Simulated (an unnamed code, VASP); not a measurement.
# P2O5 (Pnma) in two plane-wave programs

Aim: how closely do two programs agree when they are given the same cell, functional and k mesh? Of the first pair: The structure shown is the start of the unnamed-code relaxation below; VASP solves that cell, so the two are compared at the walk's first step.

Calculated with the unnamed code; plane waves, with VASP 6.6.1 beside it; PBE.

### 1. The structure

The structure is orthorhombic, space group Pnma (No. 62). The conventional cell has a = 9.192 Å, b = 4.890 Å, c = 7.207 Å, α = 90.00°, β = 90.00°, γ = 90.00°. Nearest to P lie 4 O at 1.44 to 1.57 Å. Nearest to P lie 4 O at 1.45 to 1.57 Å. Nearest to O lie 2 P at 1.57 Å. Nearest to O lie 1 P at 1.44 Å. Nearest to O lie 1 P at 1.45 Å. Nearest to O lie 2 P at 1.56 to 1.57 Å. Farther neighbours and most contacts between anions are not listed.

### 2. The unnamed code: relaxation, PBE

The unnamed code runs on its default PAW (the set named soft_2) files.

The two programs are compared at the cell with which this relaxation starts, whose forces are those of its first step.

input.yaml reads:

```yaml
crystal:
  lattice:
    - [9.1915943, 0.0, 0.0]
    - [0.0, 4.8899916, 0.0]
    - [0.0, 0.0, 7.2067645]
  atoms:
    - { symbol: P, position: [0.24540189, 0.25, 0.71472182] }
    - { symbol: P, position: [0.75459811, 0.75, 0.28527818] }
    - { symbol: P, position: [0.25459811, 0.75, 0.21472182] }
    - { symbol: P, position: [0.74540189, 0.25, 0.78527818] }
    - { symbol: P, position: [0.4016039, 0.25, 0.35021565] }
    - { symbol: P, position: [0.5983961, 0.75, 0.64978435] }
    - { symbol: P, position: [0.0983961, 0.75, 0.85021565] }
    - { symbol: P, position: [0.9016039, 0.25, 0.14978435] }
    - { symbol: O, position: [0.27878196, 0.25, 0.50075015] }
    - { symbol: O, position: [0.72121804, 0.75, 0.49924985] }
    - { symbol: O, position: [0.22121804, 0.75, 0.00075015] }
    - { symbol: O, position: [0.77878196, 0.25, 0.99924985] }
    - { symbol: O, position: [0.36449643, 0.25, 0.84455925] }
    - { symbol: O, position: [0.63550357, 0.75, 0.15544075] }
    - { symbol: O, position: [0.13550357, 0.75, 0.34455925] }
    - { symbol: O, position: [0.86449643, 0.25, 0.65544075] }
    - { symbol: O, position: [0.55232307, 0.25, 0.41037825] }
    - { symbol: O, position: [0.44767693, 0.75, 0.58962175] }
    - { symbol: O, position: [0.94767693, 0.75, 0.91037825] }
    - { symbol: O, position: [0.05232307, 0.25, 0.08962175] }
    - { symbol: O, position: [0.1389772, 0.99853506, 0.72362422] }
    - { symbol: O, position: [0.8610228, 0.49853506, 0.27637578] }
    - { symbol: O, position: [0.3610228, 0.00146494, 0.22362422] }
    - { symbol: O, position: [0.6389772, 0.50146494, 0.77637578] }
    - { symbol: O, position: [0.8610228, 0.00146494, 0.27637578] }
    - { symbol: O, position: [0.1389772, 0.50146494, 0.72362422] }
    - { symbol: O, position: [0.6389772, 0.99853506, 0.77637578] }
    - { symbol: O, position: [0.3610228, 0.49853506, 0.22362422] }
basis:
  ecutwfc: 420
  xc_grid: 2
hamiltonian:
  xc: pbe
kpoints:
  mp_grid: { grid: [3, 6, 4] }
scf:
  occupations: { method: fermi_dirac, width: 0.01 }
  max_iter: 150
output:
  forces: true
  stress: true
relax:
  f_tol: 0.01
  max_steps: 60
  cell: {}
checkpoint:
  write: "../pbe.run"
  compress: false
  write_wavefunctions: false
  write_every: 100000
```

Command:

```bash
dft run input.yaml --threads 4 --pin off --max-ram 5652MiB --backend cpu --events-out ev --progress --plain --runs-dir out
```

Numbers of over 12 decimals in the logs are rounded to 6 here.

Log:

```text
Engine: dft, x86_64-unknown-linux-gnu
Pseudopotentials: kind: paw
Pseudopotential: P, paw, valence charge 5, recommended cutoff 420 eV (normal), P.paw
Pseudopotential: O, paw, valence charge 6, recommended cutoff 420 eV (normal), O.paw
Functional definition: PBE
  parameter kappa = 0.804
  parameter beta = 0.066725
  exchange = pbe_x(kappa = kappa, mu = beta*pi^2/3)
  correlation = pbe_c(beta = beta)
Crystal: 28 atoms, lattice volume = 323.921 Å³
Basis set: ecut = 420 eV, 6343 PW (Γ), exchange–correlation on 128×72×100 points (8 copies of the dense FFT grid, shifted against one another)
Bands: 108, of which v1, the nominal top of the filled ones, is band 80 counted from 1 (79 counted from 0)
Symmetry: 8 space group operations
Space group: Pnma (ITA 62), of the structure as read, at distance tolerance 6.9e-5 Å
k-points: 24 of 72
Non-local potential: P, projectors of the file, l = 0: 2, l = 1: 2, l = 2: 2
Non-local potential: O, projectors of the file, l = 0: 2, l = 1: 2, l = 2: 1
PAW form: soft (Blöchl's): semilocal exchange-correlation on the pseudo side does not see the compensation charge
PAW one-centre angular grid: P, 110 points (default); XC on 64 Gauss nodes
PAW one-centre angular grid: O, 110 points (default); XC on 64 Gauss nodes
Initial density: superposition of atomic densities (neutral atoms: chi_scale 0, normalization atom), corrected by the library's trained network
Initial wavefunctions: pseudopotential atomic-orbital guess
Functional: x = pbe(κ = 0.804, μ = 0.219515), c = pbe(β = 0.066725)
SCF iter   1: F=—  HF=-17398.002868 eV  |F-HF|=—  |Δ(HF+E_count)|=         —  Δρ=3.77e-3  dr2=3.41e-2  ethr=1.77e-3  ⟨swp⟩=8.0  Hψ=14157  notcnv=0  defer=261
preconditioner: auto → Resta (q_TF=auto, 2.426 Å⁻¹)  ε∞=3.3  [insulator: Δε(μ)=5.596 eV  Ē_g=17.187 eV  σ=0.010 eV  W_gap=1.00  n_scr=76 (ndim 8)  ℏωp=26.1 eV  f_vac=0.096  D(μ)=0.00/eV (n_scr^D=0)  ε∞_Penn≈3.3]
SCF iter   2: F=—  HF=-17398.004462 eV  |F-HF|=—  |Δ(HF+E_count)|=   1.59e-3  Δρ=1.87e-3  dr2=5.53e-3  ethr=2.13e-5  ⟨swp⟩=3.9  Hψ=4973  notcnv=0  defer=538
SCF iter   3: F=—  HF=-17398.006316 eV  |F-HF|=—  |Δ(HF+E_count)|=   1.85e-3  Δρ=8.26e-4  dr2=1.80e-3  ethr=3.46e-6  ⟨swp⟩=2.4  Hψ=3963  notcnv=0  defer=538
SCF iter   4: F=—  HF=-17398.006898 eV  |F-HF|=—  |Δ(HF+E_count)|=   5.83e-4  Δρ=2.10e-4  dr2=1.15e-4  ethr=1.13e-6  ⟨swp⟩=3.1  Hψ=3967  notcnv=0  defer=538
SCF iter   5: F=—  HF=-17398.006901 eV  |F-HF|=—  |Δ(HF+E_count)|=   2.75e-6  Δρ=8.52e-5  dr2=2.22e-5  ethr=7.16e-8  ⟨swp⟩=2.9  Hψ=3869  notcnv=0  defer=538
SCF iter   6: F=—  HF=-17398.006301 eV  |F-HF|=—  |Δ(HF+E_count)|=   6.00e-4  Δρ=4.65e-5  dr2=5.03e-6  ethr=1.39e-8  ⟨swp⟩=2.9  Hψ=3765  notcnv=0  defer=538
SCF iter   7: F=—  HF=-17398.006301 eV  |F-HF|=—  |Δ(HF+E_count)|=   7.41e-7  Δρ=1.10e-5  dr2=2.69e-7  ethr=3.14e-9  ⟨swp⟩=2.6  Hψ=3718  notcnv=0  defer=538
SCF iter   8: F=-17398.006301 eV  HF=-17398.006301 eV  |F-HF|=1.49e-8  |Δ(HF+E_count)|=   1.69e-7  Δρ=3.34e-6  dr2=3.37e-8  ethr=6.25e-11  ⟨swp⟩=6.2  Hψ=9027  notcnv=0
SCF 1 converged in 8 iterations: F = -17398.006301 eV  dr2 = 3.37e-8
  greatest PAW one-centre occupation: 0.881 electrons in one spin orbital (limit 2), on the O atom at site 13 (counted from 0), in its partial waves of l = 0
relax step   1: F+E_penalty+E_count = -17398.00630075 eV  Δ(F+E_penalty+E_count) = +0.000e0 eV  max|allowed force component| = 8.516e-1 eV/Å  Δτ_max = 0.0000 Å  P = +9.185 GPa  Ω = 323.921 Å³  (8 SCF iters, dr2 threshold 1.00e-7 eV, accepted)
[...]
relax step  21: F+E_penalty+E_count = -17398.56138641 eV  Δ(F+E_penalty+E_count) = +4.512e-4 eV  max|allowed force component| = 2.504e-3 eV/Å  Δτ_max = 0.0010 Å  P = -0.002 GPa  Ω = 357.125 Å³  energy of the carried Pulay correction = -3.028e-3 eV  (9 SCF iters, accepted)
[...]
relax step  22: F+E_penalty+E_count = -17398.56475177 eV  Δ(F+E_penalty+E_count) = -3.365e-3 eV  max|allowed force component| = 2.504e-3 eV/Å  Δτ_max = 0.0000 Å  P = +0.002 GPa  Ω = 357.125 Å³  stress off target by 1.32e-2 GPa  SCF on the basis re-selected at this cell (its energy is not comparable with the rows above)  (5 SCF iters)
basis re-selected at this cell: Δ(F+E_penalty+E_count) = -3.365e-3 eV, ΔP = +0.004 GPa vs the last step (what re-selecting the basis moved, of the pressure what is left beyond the Pulay correction that the steps carried, after the strain that the cell walked since its last selection, with what the two solves' SCF thresholds leave and, on support functions, any second-order correction that the steps lacked; it is no m [...]
SCF converged after 5 iterations
Free energy (F): -17398.564752 eV
Harris-Foulkes:  -17398.564752 eV  (|F-HF|=2.04e-10)
Internal energy: -17398.564752 eV  (E = F + TS)
E sigma→0 (E₀):  -17398.564752 eV
Fermi energy:    4.949347 eV
--- Per-component energies (eV) ---
  E_band       = -860.125830
  E_kinetic    = 4164.881141
  E_local      = -10536.904850  (includes V_loc(G=0)·N_el)
  E_nonlocal   = 1202.792861
  E_hartree    = 3739.229844
  E_xc         = -1977.673579
  E_vxc        = -2382.209325  (∫ρ·V_xc dr)
  E_paw        = -7725.568401  (= ΣΔE_a)
  E_vpaw       = -787.195546  (= ΣTr[D̂ρ^β])
  E_aug_tail   = 0.050091  (compensation charges beyond the density's cutoff)
  E_ewald      = -6265.371859
  E_smearing   = -0.000000  (= −TS)
  E_closure    = 0.000000  (closes the sum)
  Σ components = -17398.564752   (vs F -17398.564752, Δ=0.00e0)
--- Forces (eV/Å), atoms counted from 1 ---
  atom   1  P      0.00250433    -0.00000000     0.00241455
  atom   2  P     -0.00250433     0.00000000    -0.00241455
  atom   3  P     -0.00250433    -0.00000000     0.00241455
  atom   4  P      0.00250433     0.00000000    -0.00241455
  atom   5  P     -0.00005740     0.00000000    -0.00166469
  atom   6  P      0.00005740    -0.00000000     0.00166469
  atom   7  P      0.00005740     0.00000000    -0.00166469
  atom   8  P     -0.00005740    -0.00000000     0.00166469
  atom   9  O      0.00031828     0.00000000    -0.00066331
  atom  10  O     -0.00031828    -0.00000000     0.00066331
  atom  11  O     -0.00031828     0.00000000    -0.00066331
  atom  12  O      0.00031828    -0.00000000     0.00066331
  atom  13  O     -0.00087786     0.00000000    -0.00097248
  atom  14  O      0.00087786    -0.00000000     0.00097248
  atom  15  O      0.00087786     0.00000000    -0.00097248
  atom  16  O     -0.00087786    -0.00000000     0.00097248
  atom  17  O     -0.00038557     0.00000000     0.00038290
  atom  18  O      0.00038557    -0.00000000    -0.00038290
  atom  19  O      0.00038557     0.00000000     0.00038290
  atom  20  O     -0.00038557    -0.00000000    -0.00038290
  atom  21  O     -0.00046132    -0.00089594     0.00011324
  atom  22  O      0.00046132    -0.00089594    -0.00011324
  atom  23  O      0.00046132     0.00089594     0.00011324
  atom  24  O     -0.00046132     0.00089594    -0.00011324
  atom  25  O      0.00046132     0.00089594    -0.00011324
  atom  26  O     -0.00046132     0.00089594     0.00011324
  atom  27  O     -0.00046132    -0.00089594    -0.00011324
  atom  28  O      0.00046132    -0.00089594     0.00011324
  max |Σ_I F_I| component: 8.67e-19 eV/Å
--- Stress (GPa, compression-positive) ---
        0.013208      -0.000000      -0.000000
       -0.000000      -0.003456       0.000000
       -0.000000       0.000000      -0.003337
  P = ⅓ Tr σ = 0.0021 GPa (0.021 kbar)
--- Relaxed structure (18 steps of the walk, 14 accepted, 4 SCFs on fresh bases) ---
  F+E_penalty+E_count = -17398.56475177 eV   max|allowed force component| = 2.504e-3 eV/Å   (the final SCF, on the basis selected at the relaxed cell)
  cell:  # Å, volume = 357.1252 Å³
    - [9.722105, 0, 0]
    - [0, 4.949549, 0]
    - [0, 0, 7.421548]
  atoms:
    - { symbol: P, position: [0.249946, 0.25, 0.714324] }
    - { symbol: P, position: [0.750054, 0.750000, 0.285676] }
    - { symbol: P, position: [0.250054, 0.750000, 0.214324] }
    - { symbol: P, position: [0.749946, 0.25, 0.785676] }
    - { symbol: P, position: [0.392988, 0.25, 0.351230] }
    - { symbol: P, position: [0.607012, 0.750000, 0.648770] }
    - { symbol: P, position: [0.107012, 0.750000, 0.851230] }
    - { symbol: P, position: [0.892988, 0.25, 0.148770] }
    - { symbol: O, position: [0.275628, 0.25, 0.501035] }
    - { symbol: O, position: [0.724372, 0.750000, 0.498965] }
    - { symbol: O, position: [0.224372, 0.750000, 0.00103496] }
    - { symbol: O, position: [0.775628, 0.25, 0.998965] }
    - { symbol: O, position: [0.366482, 0.25, 0.837421] }
    - { symbol: O, position: [0.633518, 0.750000, 0.162579] }
    - { symbol: O, position: [0.133518, 0.750000, 0.337421] }
    - { symbol: O, position: [0.866482, 0.25, 0.662579] }
    - { symbol: O, position: [0.537495, 0.25, 0.405789] }
    - { symbol: O, position: [0.462505, 0.750000, 0.594211] }
    - { symbol: O, position: [0.962505, 0.750000, 0.905789] }
    - { symbol: O, position: [0.037495, 0.25, 0.094211] }
    - { symbol: O, position: [0.147002, 0.998668, 0.725183] }
    - { symbol: O, position: [0.852998, 0.498668, 0.274817] }
    - { symbol: O, position: [0.352998, 0.00133159, 0.225183] }
    - { symbol: O, position: [0.647002, 0.501332, 0.774817] }
    - { symbol: O, position: [0.852998, 0.00133159, 0.274817] }
    - { symbol: O, position: [0.147002, 0.501332, 0.725183] }
    - { symbol: O, position: [0.647002, 0.998668, 0.774817] }
    - { symbol: O, position: [0.352998, 0.498668, 0.225183] }
```

Elapsed: 5.3 min, on 4 threads of Intel Xeon Platinum 8488C (Sapphire Rapids), shared host; peak memory 1.6 GiB.

(Part 1 of 3 ends here.)

[Lines on the potential files, build, host, timing and source positions are cut from VASP's logs without a mark.]

[Logs are printed without paths, hosts, clocks, repeated set-up lines and the standing remarks that a program may print on its own settings, such as how far it seeks lower states.]

[Hosts, paths, dates, database ids (printed as entryN), source tags and the programs' standing remarks are cut or masked in the printed files.]

[VASP runs that did not converge can be left out without a line of their own.]
